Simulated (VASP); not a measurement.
Write the native input for VASP 6.6.1 that does the following.

* Task: relaxation of cell and atoms
* Functional: PBE
* Potentials or basis: VASP PAW PBE potentials, release 64 (Ge_d, W_sv)
* Cutoff: 520 eV
* k mesh: 15 × 15 × 15
* Occupations: gaussian, width 0.1 eV
* Spin: no spin polarisation
* Further INCAR settings: ALGO = Normal; EDIFF = 1e-07; IBRION = 2; POTIM = 0.3; EDIFFG = -0.005; NSW = 60; ISIF = 3

The structure of Ge2W lies in POSCAR:

```
Ge2W                                    
1.0
   -1.6725765963      1.6725765963      4.1463287271
    1.6725765963     -1.6725765963      4.1463287271
    1.6725765963      1.6725765963     -4.1463287271
  Ge              W             
     2     1
Direct
     0.3375644262371560    0.3375644262371560    0.0000000000000000
     0.6624355737628439    0.6624355737628439    0.0000000000000000
     0.0000000000000000    0.0000000000000000    0.0000000000000000
```

One way to write it, as run:

INCAR

```
SYSTEM = Ge2W
PREC = Accurate
ENCUT = 520
EDIFF = 1E-7
ISMEAR = 0
SIGMA = 0.1
LREAL = .False.
LASPH = .True.
NELM = 120
ALGO = Normal
ISIF = 3
LWAVE = .False.
LCHARG = .False.
GGA = PE
IBRION = 2
NSW = 60
EDIFFG = -0.005
POTIM = 0.3
```

KPOINTS

```
regular mesh
0
Gamma
  15 15 15
  0 0 0
```

Potentials or basis: VASP PAW PBE potentials, release 64 (Ge_d, W_sv).

Run with:

```console
$ cat potpaw_PBE.64/Ge_d/POTCAR potpaw_PBE.64/W_sv/POTCAR > POTCAR
$ mpirun -np 1 vasp_std > vasp.out
```

Results of the run:

| Item | Value |
| --- | --- |
| Relaxed volume | 15.46 Å³/atom |
| Relaxed cell | a = 4.773 Å, b = 4.773 Å, c = 4.773 Å, α = 138.98°, β = 138.98°, γ = 59.40° |
| Space group after relaxing (to 0.05 Å) | I4/mmm (No. 139) |
| Energy gained by relaxing | 0.0 meV/atom |
| Ionic steps | 2 |
| Pressure after relaxing | 0.0 GPa |
| Band gap on the k mesh | none (metal or under the smearing width) |

Wall time 11 min on 1 thread of Intel(R) Xeon(R) Platinum 8175M CPU @ 2.50GHz (Skylake/Cascade Lake), on a shared host, peak memory 0.44 GiB.
